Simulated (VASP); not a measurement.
# EuCoGe3 (I4mm) in VASP: single point with PBEsol+U

Aim: the single point of EuCoGe3 with PBEsol+U.

All numbers are computed with VASP 6.6.1; they aren't measurements. Logs are shortened: lines on timing, memory, paths and dates and some standing lists are left out, and cuts for length are marked.

## (1) The cell of the first run

The structure is tetragonal, space group I4mm (No. 107). Conventional cell: a = 4.319 Å, b = 4.319 Å, c = 9.885 Å, α = 90.00°, β = 90.00°, γ = 90.00°. Eu (site symmetry 4mm) has 13 Ge at 3.13 to 4.25 Å and 5 Co at 3.36 to 3.44 Å and 4 Eu at 4.32 Å within 4.4 Å. Co (site symmetry 4mm) has 5 Ge at 2.27 to 2.35 Å within 3.0 Å. Within 3.0 Å of Ge (site symmetry 4mm) lie 1 Co at 2.27 Å and 4 Ge at 2.78 Å. Ge (site symmetry 2mm) has 2 Co at 2.35 Å and 6 Ge at 2.78 to 3.05 Å within 3.1 Å.

## (2) Single point, PBEsol+U, collinear spin, ferrimagnetic start

File INCAR:

```
PREC = Accurate
ENCUT = 520
EDIFF = 1E-6
ISMEAR = 0
SIGMA = 0.1
LREAL = False
LASPH = True
NELM = 150
ALGO = Normal
ISIF = 2
LWAVE = False
LCHARG = True
ISPIN = 2
MAGMOM = 7 -3 0 0 0
LORBIT = 11
LMAXMIX = 6
LDAU = True
LDAUTYPE = 2
LDAUL = 3 2 -1
LDAUU = 6 3.32 0
LDAUJ = 0 0 0
LDAUPRINT = 1
GGA = PS
LELF = True
LVHAR = True
NBANDS = 46
```

File KPOINTS:

```
regular mesh
0
Gamma
  6 6 6
```

File POSCAR:

```
EuCoGe3
1.0
   -2.1595500000      2.1595500000      4.9423500000
    2.1595500000     -2.1595500000      4.9423500000
    2.1595500000      2.1595500000     -4.9423500000
Eu Co Ge
1 1 3
Direct
    0.9971267300      0.9971267300      0.0000000000
    0.6573202700      0.6573202700      0.0000000000
    0.4274112700      0.4274112700      0.0000000000
    0.7506228500      0.2506228500      0.5000000000
    0.2506228500      0.7506228500      0.5000000000
```

Potentials or basis: VASP PAW PBE potentials, release 64 (Eu, Co, Ge_d).

The run is started by

```
cat potpaw_PBE.64/Eu/POTCAR potpaw_PBE.64/Co/POTCAR potpaw_PBE.64/Ge_d/POTCAR > POTCAR
mpirun -np 1 vasp_std > vasp.out
```

OUTCAR:

```text
PREC = Accurate
   ENCUT = 520
   EDIFF = 1E-6
   ISMEAR = 0
   LREAL = False
   LASPH = True
   NELM = 150
   ISIF = 2
   ISPIN = 2
   LORBIT = 11
   GGA = PS

 ion  position               nearest neighbor table
   1  0.997  0.997  0.000-   3 3.13   3 3.13   3 3.13   3 3.13
   2  0.657  0.657  0.000-   3 2.27   4 2.35   5 2.35   4 2.35   5 2.35
   3  0.427  0.427  0.000-   2 2.27   5 2.78   4 2.78   4 2.78   5 2.78   1 3.13   1 3.13   1 3.13
                             1 3.13
   4  0.751  0.251  0.500-   2 2.35   2 2.35   3 2.78   3 2.78
   5  0.251  0.751  0.500-   2 2.35   2 2.35   3 2.78   3 2.78

  LATTYP: Found a body centered tetragonal cell.
 ALAT       =     4.3191000000
 C/A-ratio  =     2.2886017920

  Lattice vectors:

 A1 = (  -2.1595500000,   2.1595500000,   4.9423500000)
 A2 = (   2.1595500000,  -2.1595500000,   4.9423500000)
 A3 = (   2.1595500000,   2.1595500000,  -4.9423500000)

Analysis of symmetry for initial positions (statically):
=====================================================================
 Subroutine PRICEL returns:
 Original cell was already a primitive cell.

 Routine SETGRP: Setting up the symmetry group for a
 body centered tetragonal supercell.

 Subroutine GETGRP returns: Found  8 space group operations
 (whereof  8 operations were pure point group operations)
 out of a pool of 16 trial point group operations.

The static configuration has the point symmetry C_4v.

Analysis of symmetry for dynamics (positions and initial velocities):
=====================================================================
 Subroutine PRICEL returns:
 Original cell was already a primitive cell.

 Routine SETGRP: Setting up the symmetry group for a
 body centered tetragonal supercell.

 Subroutine GETGRP returns: Found  8 space group operations
 (whereof  8 operations were pure point group operations)
 out of a pool of 16 trial point group operations.

The dynamic configuration has the point symmetry C_4v.

Analysis of structural, dynamic, and magnetic symmetry:
=====================================================================
 Subroutine PRICEL returns:
 Original cell was already a primitive cell.

 Routine SETGRP: Setting up the symmetry group for a
 body centered tetragonal supercell.

 Subroutine GETGRP returns: Found  8 space group operations
 (whereof  8 operations were pure point group operations)
 out of a pool of 16 trial point group operations.

The overall configuration has the point symmetry C_4v.

 Subroutine INISYM returns: Found  8 space group operations
 (whereof  8 operations are pure point group operations),
 and found     1 'primitive' translations

----------------------------------------------------------------------------------------

[... 172 lines left out ...]
  o =  0.0016  v =  0.0000  0.0000  0.0000  0.0000  0.0000  0.0000  0.0000 -0.0039 -0.0000  0.0033  0.0000 -0.6448 -0.0000 -0.7643      0.0000  0.0000  0.0000  0.0000  0.0000  0.0000  0.0000  0.0000  0.0000  0.0000  0.0000  0.0000  0.0000  0.0000
  o =  0.0020  v =  0.0000  0.0000  0.0000  0.0000  0.0000  0.0000  0.0000 -0.0000 -0.0000  0.0000 -0.0000  0.0000 -1.0000  0.0000      0.0000  0.0000  0.0000  0.0000  0.0000  0.0000  0.0000  0.0000  0.0000  0.0000  0.0000  0.0000  0.0000  0.0000
  o =  0.9591  v =  0.0000  0.0000 -0.0000 -0.0000  0.5762  0.0000  0.8173  0.0000  0.0000  0.0000  0.0000  0.0000  0.0000  0.0000      0.0000  0.0000  0.0000  0.0000  0.0000  0.0000  0.0000  0.0000  0.0000  0.0000  0.0000  0.0000  0.0000  0.0000
  o =  0.9591  v = -0.8173 -0.0000  0.5762 -0.0000  0.0000 -0.0000  0.0000  0.0000  0.0000  0.0000  0.0000  0.0000  0.0000  0.0000      0.0000  0.0000  0.0000  0.0000  0.0000  0.0000  0.0000  0.0000  0.0000  0.0000  0.0000  0.0000  0.0000  0.0000
  o =  0.9592  v = -0.0000 -0.0000  0.0000  1.0000  0.0000 -0.0000  0.0000  0.0000  0.0000  0.0000  0.0000  0.0000  0.0000  0.0000      0.0000  0.0000  0.0000  0.0000  0.0000  0.0000  0.0000  0.0000  0.0000  0.0000  0.0000  0.0000  0.0000  0.0000
  o =  0.9593  v = -0.0000  1.0000  0.0000  0.0000 -0.0000  0.0000 -0.0000  0.0000  0.0000  0.0000  0.0000  0.0000  0.0000  0.0000      0.0000  0.0000  0.0000  0.0000  0.0000  0.0000  0.0000  0.0000  0.0000  0.0000  0.0000  0.0000  0.0000  0.0000
  o =  0.9691  v = -0.0000 -0.0000  0.0000  0.0000  0.0000  1.0000 -0.0000  0.0000  0.0000  0.0000  0.0000  0.0000  0.0000  0.0000      0.0000  0.0000  0.0000  0.0000  0.0000  0.0000  0.0000  0.0000  0.0000  0.0000  0.0000  0.0000  0.0000  0.0000
  o =  0.9732  v = -0.5762 -0.0000 -0.8173 -0.0000  0.0000 -0.0000  0.0000  0.0000  0.0000  0.0000  0.0000  0.0000  0.0000  0.0000      0.0000  0.0000  0.0000  0.0000  0.0000  0.0000  0.0000  0.0000  0.0000  0.0000  0.0000  0.0000  0.0000  0.0000
  o =  0.9732  v =  0.0000  0.0000 -0.0000  0.0000  0.8173 -0.0000 -0.5762  0.0000  0.0000  0.0000  0.0000  0.0000  0.0000  0.0000      0.0000  0.0000  0.0000  0.0000  0.0000  0.0000  0.0000  0.0000  0.0000  0.0000  0.0000  0.0000  0.0000  0.0000

atom =   2  type =  2  l = 2

 onsite density matrix

spin component  1

  0.7956 -0.0000  0.0000 -0.0000 -0.0000
 -0.0000  0.7530 -0.0000  0.0000  0.0000
  0.0000 -0.0000  0.7510 -0.0000 -0.0000
 -0.0000  0.0000 -0.0000  0.7530 -0.0000
 -0.0000  0.0000 -0.0000 -0.0000  0.6874

spin component  2

  0.8294 -0.0000 -0.0000  0.0000 -0.0000
 -0.0000  0.7972 -0.0000  0.0000  0.0000
 -0.0000 -0.0000  0.7919 -0.0000 -0.0000
  0.0000  0.0000 -0.0000  0.7972 -0.0000
 -0.0000  0.0000 -0.0000 -0.0000  0.7161

 occupancies and eigenvectors

  o =  0.6874  v =  0.0000 -0.0000 -0.0000 -0.0000 -1.0000  0.0000  0.0000  0.0000  0.0000  0.0000      0.0000  0.0000  0.0000  0.0000  0.0000  0.0000  0.0000  0.0000  0.0000  0.0000
  o =  0.7161  v =  0.0000  0.0000  0.0000  0.0000  0.0000  0.0000 -0.0000  0.0000 -0.0000  1.0000      0.0000  0.0000  0.0000  0.0000  0.0000  0.0000  0.0000  0.0000  0.0000  0.0000
  o =  0.7510  v =  0.0000  0.0000 -1.0000  0.0000  0.0000  0.0000  0.0000  0.0000  0.0000  0.0000      0.0000  0.0000  0.0000  0.0000  0.0000  0.0000  0.0000  0.0000  0.0000  0.0000
  o =  0.7530  v =  0.0000 -0.9272 -0.0000 -0.3746  0.0000  0.0000  0.0000  0.0000  0.0000  0.0000      0.0000  0.0000  0.0000  0.0000  0.0000  0.0000  0.0000  0.0000  0.0000  0.0000
  o =  0.7530  v =  0.0000  0.3746 -0.0000 -0.9272 -0.0000  0.0000  0.0000  0.0000  0.0000  0.0000      0.0000  0.0000  0.0000  0.0000  0.0000  0.0000  0.0000  0.0000  0.0000  0.0000
  o =  0.7919  v =  0.0000  0.0000  0.0000  0.0000  0.0000  0.0000 -0.0000 -1.0000 -0.0000  0.0000      0.0000  0.0000  0.0000  0.0000  0.0000  0.0000  0.0000  0.0000  0.0000  0.0000
  o =  0.7956  v =  1.0000  0.0000  0.0000  0.0000  0.0000  0.0000  0.0000  0.0000  0.0000  0.0000      0.0000  0.0000  0.0000  0.0000  0.0000  0.0000  0.0000  0.0000  0.0000  0.0000
  o =  0.7972  v =  0.0000  0.0000  0.0000  0.0000  0.0000  0.0000  0.8847 -0.0000  0.4662  0.0000      0.0000  0.0000  0.0000  0.0000  0.0000  0.0000  0.0000  0.0000  0.0000  0.0000
  o =  0.7972  v =  0.0000  0.0000  0.0000  0.0000  0.0000  0.0000 -0.4662 -0.0000  0.8847 -0.0000      0.0000  0.0000  0.0000  0.0000  0.0000  0.0000  0.0000  0.0000  0.0000  0.0000
  o =  0.8294  v =  0.0000  0.0000  0.0000  0.0000  0.0000  1.0000  0.0000  0.0000  0.0000  0.0000      0.0000  0.0000  0.0000  0.0000  0.0000  0.0000  0.0000  0.0000  0.0000  0.0000

 number of electron      68.0000012 magnetization       6.8294151

 Free energy of the ion-electron system (eV)
  ---------------------------------------------------
  ext. energy  EPLUGINS =         0.00000000
  ---------------------------------------------------
  free energy    TOTEN  =       -33.10070796 eV

  energy without entropy =      -33.09014636  energy(sigma->0) =      -33.09542716

 E-fermi :   5.9137     XC(G=0): -11.5789

 val. band max:        5.9022337225   @ k =   0.5000   0.1667   0.0000
 cond. band min:       5.9433766052   @ k =   0.5000   0.5000   0.3333
 fundamental gap:      0.0411428827
 Fermi energy:         5.9137159318

 spin component 1

 k-point     1 :       0.0000    0.0000    0.0000
  band No.  band energies     occupation
      1     -33.8882      1.00000
      2     -18.3251      1.00000
      3     -18.3142      1.00000
      4     -18.3094      1.00000
      5     -18.3094      1.00000
      6     -18.2826      1.00000
[... 2345 lines left out ...]
     45      15.1391      0.00000
     46      15.1524      0.00000

 [... further k-points ...]
[... 5 lines left out ...]
  --------------------------------------------------------------------------------------
  -------------------------------------------------------------------------------------
  Total       -2.0488728     -2.0488728     -2.0011327      0.0000000      0.0000000      0.0000000
  in kB      -35.6045554    -35.6045554    -34.7749446      0.0000000      0.0000000      0.0000000
  external PRESSURE =     -35.3280185 kB  Pullay stress =       0.0000000 kB

 VOLUME and BASIS-vectors are now :
 -----------------------------------------------------------------------------
  energy-cutoff  :      520.00
  volume of cell :       92.20
      direct lattice vectors                 reciprocal lattice vectors
    -2.159550000  2.159550000  4.942350000     0.000000000  0.231529717  0.101166449
     2.159550000 -2.159550000  4.942350000     0.231529717  0.000000000  0.101166449
     2.159550000  2.159550000 -4.942350000     0.231529717  0.231529717  0.000000000

 POSITION                                       TOTAL-FORCE (eV/Angst)
 -----------------------------------------------------------------------------------
      0.00000      0.00000      9.85630        -0.000000     -0.000000      0.083234
      0.00000      0.00000      6.49741         0.000000      0.000000      0.111158
      0.00000      0.00000      4.22483         0.000000      0.000000      0.069241
     -0.00000      2.15955      2.47733         0.000000     -0.000000     -0.131817
      2.15955     -0.00000      2.47733        -0.000000      0.000000     -0.131817
 -----------------------------------------------------------------------------------
    total drift:                                0.000000      0.000000     -0.001055

  FREE ENERGIE OF THE ION-ELECTRON SYSTEM (eV)
  ---------------------------------------------------
  free  energy   TOTEN  =       -33.1007079642 eV

  energy  without entropy=      -33.0901463590  energy(sigma->0) =      -33.09542716

 total charge

# of ion       s       p       d       f       tot
--------------------------------------------------
    1        2.027   5.733   0.361   6.754  14.874
    2        0.438   0.495   7.635   0.000   8.568
    3        1.180   1.143  10.035   0.000  12.357
    4        1.167   1.125  10.044   0.000  12.336
    5        1.167   1.125  10.044   0.000  12.336
--------------------------------------------------
tot          5.979   9.620  38.119   6.754  60.472

 magnetization (x)

# of ion       s       p       d       f       tot
--------------------------------------------------
    1       -0.011  -0.101   0.067   6.735   6.689
    2       -0.005  -0.003  -0.192   0.000  -0.200
    3       -0.005   0.006   0.002   0.000   0.003
    4       -0.005  -0.006   0.002   0.000  -0.009
    5       -0.005  -0.006   0.002   0.000  -0.009
--------------------------------------------------
tot         -0.032  -0.109  -0.119   6.735   6.475
```

Run time: 7.1 min. Hardware: 1 thread of Intel Xeon 6975P-C (Granite Rapids), shared host; peak memory 0.55 GiB.

Results:

```yaml
Free_energy: -33.1007 eV
Pressure: -3.5 GPa
Largest_force: 0.132 eV/Å
Net_moment: 6.83 μB per cell
Site_moments: Eu +6.69; Co -0.20; Ge +0.00, -0.01 (each value once) μB
Valence_electrons_inside_the_program's_atomic_spheres: Eu 14.87; Co 8.57; Ge 12.36, 12.34 (each value once)
```

Forces in eV/Å, atoms in the order of the input:
```
Eu   0.000  0.000  0.083
Co   0.000  0.000  0.111
Ge   0.000  0.000  0.069
Ge   0.000  0.000 -0.132
Ge   0.000  0.000 -0.132
```

Stress tensor (GPa, compression positive):
```
-3.56  0.00  0.00
 0.00 -3.56  0.00
 0.00  0.00 -3.48
```

Eigenvalues of the final occupation matrices:
| site | spin | trace | eigenvalues |
| --- | --- | --- | --- |
| site 1 f | 1 | 6.75 | 0.96 0.96 0.96 0.96 0.97 0.97 0.97 |
| site 1 f | 2 | 0.01 | 0.00 0.00 0.00 0.00 0.00 0.00 0.00 |
| site 2 d | 1 | 3.74 | 0.69 0.75 0.75 0.75 0.80 |
| site 2 d | 2 | 3.93 | 0.72 0.79 0.80 0.80 0.83 |

Caveat: the cell stands under tension; the PAW data sets were made with another functional, which shifts forces and pressure a little; spin-orbit coupling is left out, which moves the levels of the heavy elements.
